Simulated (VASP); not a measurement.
A run of VASP 6.6.1 is set up as follows.

INCAR

```
SYSTEM = Na3Sc4Se8
PREC = Accurate ; ENCUT = 520
EDIFF = 1E-7 ; ISMEAR = -1
SIGMA = 0.1 ; LREAL = Auto
LASPH = .TRUE. ; NELM = 100
ALGO = Fast ; ISIF = 2
LWAVE = .FALSE. ; LCHARG = .FALSE.
GGA = PE ; NBANDS = 70
```

KPOINTS

```
regular mesh
0
G
  2 2 2
  0 0 0
```

POSCAR

```
Na3Sc4Se8
1.0
    3.9447796000      6.8325586900     -0.0000016400
   -3.9447796000      6.8325586900     -0.0000016400
    0.0000000000     -2.2775179000      6.9478995500
Na Sc Se
3 4 8
Direct
    0.0017231301     -0.3786978699      0.0024403608
    0.4796811902      0.0137238525      0.0040319825
    0.5201520618      0.4811508968     -0.0031388418
    0.2493376829      0.2401827988      0.4896538556
    0.2488161896      0.7594961780      0.5012695749
    0.7489666122      0.2586406127      0.5118359336
    0.7495733736      0.7450352239      0.4994507227
    0.1185692428      0.1243581594      0.7179902879
    0.3791982939      0.3861756166      0.2812044476
    0.1320344141      0.6094902395      0.6974249097
    0.3810559237      0.8709945758      0.2749166190
    0.6160255738      0.1145275941      0.7168529370
    0.8790244929      0.3787602956      0.2842139626
    0.6204105135      0.6267779162      0.7282933510
    0.8675298616      0.8996094738      0.3018247289
```

Potentials or basis: VASP PAW PBE potentials, release 64 (Na_pv, Sc_sv, Se).

Command:

```console
$ cat potpaw_PBE.64/Na_pv/POTCAR potpaw_PBE.64/Sc_sv/POTCAR potpaw_PBE.64/Se/POTCAR > POTCAR
$ mpirun -np 1 vasp_std > vasp.out
```

Predict the largest force.

0.605 eV/Å.

What does it give for the pressure?

0.3 GPa.

Forces on the atoms (eV/Å):
```
Na   0.307 -0.521  0.007
Na   0.013  0.026 -0.006
Na  -0.035  0.021  0.008
Sc  -0.033  0.043  0.017
Sc  -0.021  0.024 -0.014
Sc  -0.010  0.020 -0.017
Sc  -0.027  0.065  0.011
Se  -0.028  0.022  0.033
Se  -0.022  0.013 -0.016
Se  -0.069  0.041  0.071
Se  -0.019  0.051  0.006
Se  -0.029  0.052  0.005
Se  -0.022  0.049 -0.028
Se  -0.011  0.021 -0.001
Se   0.005  0.072 -0.075
```

Caveat: the k mesh is coarse (spacing up to 0.47 Å⁻¹), so the values aren't converged.

The PBE single point behind this (15 atoms in its input) took 21 min (wall time) on one MPI rank of Intel Xeon Platinum 8375C (Ice Lake). The host was shared, so the time is rough.
